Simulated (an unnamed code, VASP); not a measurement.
# Cross-check of Al4C3 between VASP and the unnamed code, part 2 of 2

One calculation is typed for both programs; each brings its own data sets. How far apart do they land? The cell is taken from a series of runs on this material, whose earlier steps may have relaxed, scaled, displaced or heated it; both programs get it as it stands.

VASP 6.6.1 and the unnamed code.

So far: The starting structure; VASP: relaxation of cell and atoms, PBE with D3(BJ).

## Step 3: unnamed code: relaxation of cell and atoms, PBE with D3(BJ)

Level of this step: the unnamed code beside VASP: Kohn-Sham DFT, plane waves, PBE with D3(BJ) (unnamed code).

The unnamed code runs on its default PAW (the set named soft_2) files.

The same cell, functional, mesh and smearing now go to the unnamed code, which takes its cutoff from its data sets.

Contents of input.yaml:

```yaml
crystal:
  lattice:
    - [1.6645, 0.9609995231, 8.3266666667]
    - [-1.6645, 0.9609995231, 8.3266666667]
    - [0.0, -1.9219990461, 8.3266666667]
  atoms:
    - { symbol: Al, position: [0.128, 0.128, 0.128] }
    - { symbol: Al, position: [0.872, 0.872, 0.872] }
    - { symbol: Al, position: [0.293, 0.293, 0.293] }
    - { symbol: Al, position: [0.707, 0.707, 0.707] }
    - { symbol: C, position: [0.217, 0.217, 0.217] }
    - { symbol: C, position: [0.783, 0.783, 0.783] }
    - { symbol: C, position: [0.0, 0.0, 0.0] }
kpoints:
  mp_grid: { grid: [9, 9, 9] }
hamiltonian:
  xc: pbe
  dispersion: d3bj
scf:
  occupations: { method: gaussian, width: 0.02 }
output:
  forces: true
  stress: true
  eigenvalues: true
relax:
  adjacent_minimum: "off"
  f_tol: 0.005
  max_steps: 60
  cell: { stress_tol: 0.03 }
```

The run is started by

```
$ dft run input.yaml --threads 8 --pin off --max-ram 16384MiB --backend cpu --events-out ev --progress --plain --runs-dir out
```

Numbers of over 12 decimals in the logs are rounded to 6 here.

Output:

```text
basis.fft_grid_basis auto: the FFT boxes are laid along the combinations [[1, 0, -1], [0, 1, -1], [0, 0, 1]] of the cell's own vectors, 3.329, 3.329 and 8.546 Å long. The dense box has 24×24×60 points. Along the cell's own vectors, as sized, it would have 60×60×60, 6.25 times as many. Of the 12 symmetry operations that the crystal satisfies within crystal.symmetry.tolerance (time reversal apart; of a slab, those that [...]
Engine: dft, x86_64-unknown-linux-gnu
Pseudopotentials: kind: paw
Pseudopotential: Al, paw, valence charge 3, recommended cutoff 420 eV (normal), Al.paw
Pseudopotential: C, paw, valence charge 4, recommended cutoff 420 eV (normal), C.paw
Functional definition: PBE
  parameter kappa = 0.804
  parameter beta = 0.066725
  exchange = pbe_x(kappa = kappa, mu = beta*pi^2/3)
  correlation = pbe_c(beta = beta)
Crystal: 7 atoms, lattice volume = 79.915 Å³
Basis set: ecut = 420 eV, 1569 PW (Γ), FFT grids on a1−a3, a2−a3, a3, exchange–correlation on 48×48×120 points (8 copies of the dense FFT grid, shifted against one another)
Bands: 19, of which v1, the nominal top of the filled ones, is band 12 counted from 1 (11 counted from 0)
Symmetry: 12 space group operations
Space group: R-3m (ITA 166), of the structure as read, at distance tolerance 4.3e-5 Å
k-points: 85 of 729
Non-local potential: Al, projectors of the file, l = 0: 2, l = 1: 2, l = 2: 1
Non-local potential: C, projectors of the file, l = 0: 2, l = 1: 2, l = 2: 1
PAW form: soft (Blöchl's): semilocal exchange-correlation on the pseudo side does not see the compensation charge
PAW one-centre angular grid: Al, 110 points (default); XC on 64 Gauss nodes
PAW one-centre angular grid: C, 110 points (default); XC on 64 Gauss nodes
Initial density: superposition of atomic densities (neutral atoms: chi_scale 0, normalization atom), corrected by the library's trained network
Initial wavefunctions: pseudopotential atomic-orbital guess
Functional: x = pbe(κ = 0.804, μ = 0.219515), c = pbe(β = 0.066725)
SCF iter   1: F=—  HF=-2905.374214 eV  |F-HF|=—  |Δ(HF+E_count)|=         —  Δρ=1.68e-3  dr2=1.93e-3  ethr=1.77e-3  ⟨swp⟩=6.6  Hψ=9753  notcnv=0  defer=4
preconditioner: auto → none  [insulator: Δε(μ)=1.576 eV  Ē_g=10.398 eV  σ=0.020 eV  W_gap=1.00  n_scr=10 (ndim 8)  ℏωp=20.3 eV  f_vac=0.000  D(μ)=0.00/eV (n_scr^D=0)  ε∞_Penn≈4.8]
SCF iter   2: F=—  HF=-2905.374462 eV  |F-HF|=—  |Δ(HF+E_count)|=   2.48e-4  Δρ=7.97e-4  dr2=4.38e-4  ethr=8.04e-6  ⟨swp⟩=2.1  Hψ=3483  notcnv=0  defer=145
SCF iter   3: F=—  HF=-2905.374681 eV  |F-HF|=—  |Δ(HF+E_count)|=   2.20e-4  Δρ=1.72e-4  dr2=1.04e-4  ethr=1.83e-6  ⟨swp⟩=2.4  Hψ=2245  notcnv=0  defer=145
SCF iter   4: F=—  HF=-2905.374661 eV  |F-HF|=—  |Δ(HF+E_count)|=   2.07e-5  Δρ=7.68e-5  dr2=3.56e-6  ethr=4.35e-7  ⟨swp⟩=2.0  Hψ=2041  notcnv=0  defer=145
SCF iter   5: F=—  HF=-2905.374676 eV  |F-HF|=—  |Δ(HF+E_count)|=   1.55e-5  Δρ=2.57e-5  dr2=6.46e-7  ethr=1.48e-8  ⟨swp⟩=2.0  Hψ=2412  notcnv=0  defer=145
SCF iter   6: F=-2905.374676 eV  HF=-2905.374676 eV  |F-HF|=7.90e-9  |Δ(HF+E_count)|=   1.16e-7  Δρ=5.77e-6  dr2=1.99e-8  ethr=4.17e-10  ⟨swp⟩=7.3  Hψ=7783  notcnv=0
SCF 1 converged in 6 iterations: F = -2905.374676 eV  dr2 = 1.99e-8
  greatest PAW one-centre occupation: 0.650 electrons in one spin orbital (limit 2), on the C atom at site 5 (counted from 0), in its partial waves of l = 0
relax step   1: F+E_penalty+E_count = -2905.37467601 eV  Δ(F+E_penalty+E_count) = +0.000e0 eV  max|allowed force component| = 5.879e-1 eV/Å  Δτ_max = 0.0000 Å  P = -0.341 GPa  Ω = 79.915 Å³  (6 SCF iters, dr2 threshold 1.00e-7 eV, accepted)
[...]
relax step   6: F+E_penalty+E_count = -2905.41160708 eV  Δ(F+E_penalty+E_count) = +3.581e-4 eV  max|allowed force component| = 1.849e-3 eV/Å  Δτ_max = 0.0000 Å  P = -0.014 GPa  Ω = 79.647 Å³  stress off target by 3.45e-2 GPa  SCF on the basis re-selected at this cell (its energy is not comparable with the rows above)  (6 SCF iters)
[...]
relax step   7: F+E_penalty+E_count = -2905.41161741 eV  Δ(F+E_penalty+E_count) = -1.034e-5 eV  max|allowed force component| = 7.446e-5 eV/Å  Δτ_max = 0.0000 Å  P = +0.000 GPa  Ω = 79.641 Å³  energy of the carried Pulay correction = +9.585e-6 eV  (6 SCF iters, dr2 threshold 2.97e-9 eV, accepted)
[...]
relax step   8: F+E_penalty+E_count = -2905.41160688 eV  Δ(F+E_penalty+E_count) = +1.053e-5 eV  max|allowed force component| = 7.241e-5 eV/Å  Δτ_max = 0.0000 Å  P = -0.000 GPa  Ω = 79.641 Å³  stress off target by 5.17e-4 GPa  SCF on the basis re-selected at this cell (its energy is not comparable with the rows above)  (8 SCF iters)
basis re-selected at this cell: Δ(F+E_penalty+E_count) = +1.053e-5 eV, ΔP = -0.000 GPa vs the last step (what re-selecting the basis moved, of the pressure what is left beyond the Pulay correction that the steps carried, after the strain that the cell walked since its last selection, with what the two solves' SCF thresholds leave and, on support functions, any second-order correction that the steps lacked; it is no m [...]
SCF converged after 8 iterations
Free energy (F): -2905.411607 eV
Harris-Foulkes:  -2905.411607 eV  (|F-HF|=6.37e-12)
Internal energy: -2905.411607 eV  (E = F + TS)
E sigma→0 (E₀):  -2905.411607 eV
Fermi energy:    8.959609 eV
--- Per-component energies (eV) ---
  E_band       = 72.096701
  E_kinetic    = 372.499859
  E_local      = -321.887056  (includes V_loc(G=0)·N_el)
  E_nonlocal   = 120.452822
  E_hartree    = 118.820255
  E_xc         = -308.802160
  E_vxc        = -301.985672  (∫ρ·V_xc dr)
  E_paw        = -2167.438823  (= ΣΔE_a)
  E_vpaw       = -34.623782  (= ΣTr[D̂ρ^β])
  E_aug_tail   = 0.000011  (compensation charges beyond the density's cutoff)
  E_ewald      = -717.093396
  E_disp       = -1.963121  (pairwise vdW)
  E_smearing   = -0.000000  (= −TS)
  E_closure    = 0.000000  (closes the sum)
  Σ components = -2905.411607   (vs F -2905.411607, Δ=0.00e0)
--- Forces (eV/Å), atoms counted from 1 ---
  atom   1  Al     0.00000000     0.00000000     0.00007241
  atom   2  Al     0.00000000    -0.00000000    -0.00007241
  atom   3  Al     0.00000000    -0.00000000    -0.00002807
  atom   4  Al    -0.00000000     0.00000000     0.00002807
  atom   5  C      0.00000000     0.00000000     0.00007109
  atom   6  C     -0.00000000    -0.00000000    -0.00007109
  atom   7  C      0.00000000     0.00000000     0.00000000
  max |Σ_I F_I| component: 1.73e-18 eV/Å
--- Stress (GPa, compression-positive) ---
        0.000079       0.000000      -0.000000
        0.000000       0.000079      -0.000000
       -0.000000      -0.000000      -0.000517
  P = ⅓ Tr σ = -0.0001 GPa (-0.001 kbar)
--- Band table (eV; the first three rows and the last of 85) ---
  k-point 0: bands = [... 8 lower, 7.4582, 7.8960, 8.2482, 8.2482, 11.3407, 12.4076, 13.8608, 13.8829, ... 3 higher]
  k-point 1: bands = [... 8 lower, 7.2450, 7.5330, 7.8745, 8.1916, 11.9029, 12.7621, 13.3693, 14.3745, ... 3 higher]
  k-point 2: bands = [... 8 lower, 6.1907, 6.7899, 7.5764, 7.9943, 11.3968, 12.8644, 12.9559, 14.0311, ... 3 higher]
  k-point 84: bands = [... 8 lower, 7.1289, 7.3403, 7.6875, 8.1267, 12.0883, 13.1830, 13.3941, 13.9946, ... 3 higher]
--- Relaxed structure (6 steps of the walk, 6 accepted, 2 SCFs on fresh bases) ---
  F+E_penalty+E_count = -2905.41160688 eV   max|allowed force component| = 7.241e-5 eV/Å   (the final SCF, on the basis selected at the relaxed cell)
  cell:  # Å, volume = 79.6407 Å³
    - [1.664160, 0.960803, 8.301457]
    - [-1.664160, 0.960803, 8.301457]
    - [0, -1.921606, 8.301457]
  atoms:
    - { symbol: Al, position: [0.129859, 0.129859, 0.129859] }
    - { symbol: Al, position: [0.870141, 0.870141, 0.870141] }
    - { symbol: Al, position: [0.293525, 0.293525, 0.293525] }
    - { symbol: Al, position: [0.706475, 0.706475, 0.706475] }
    - { symbol: C, position: [0.216734, 0.216734, 0.216734] }
    - { symbol: C, position: [0.783266, 0.783266, 0.783266] }
    - { symbol: C, position: [0, 0, 0] }
```

It took 14 s on 8 threads of Intel Xeon at 2.70GHz, shared host; peak memory 0.54 GiB.

## Step 4: Comparison

Known differences besides the potentials themselves: the cutoff is 420 eV in the unnamed code and 600 eV in VASP; the unnamed code adds a Pulay correction to the stress that steers its cell, VASP none. Total energies have different zeros and are not compared.

Both answers:

```csv
quantity,unnamed code,VASP,difference
volume (Å³),79.64,79.53,+0.14 %
"edge a after relaxation, in the typed setting (Å)",8.521,8.518,+0.03 %
```

## Step 5: Results

```yaml
difference_in_volume_relaxation_of_cell_and_atoms_pbe_with_d3_bj: 0.14 %
```

What this shows: The difference in volume is 0.14 % (relaxation of cell and atoms, PBE with D3(BJ)), within the 1.2 % picked in this series as the mark of a large difference, as far as the stopping tolerances let one tell. VASP runs on this material, other cells and data sets included, that failed, so that no pair exists: relaxation of cell and atoms, BLYP (timeout). 2 further pairs of this series are not shown here. How closely two codes agree says nothing of how well the functional describes the real material.

[Lines on the potential files, build, host, timing and source positions are cut from VASP's logs without a mark.]

[Logs are printed without paths, hosts, clocks, repeated set-up lines and the standing remarks that a program may print on its own settings, such as how far it seeks lower states.]

[Hosts, paths, dates, database ids (printed as entryN), source tags and the programs' standing remarks are cut or masked in the printed files.]

[VASP runs that did not converge can be left out without a line of their own.]
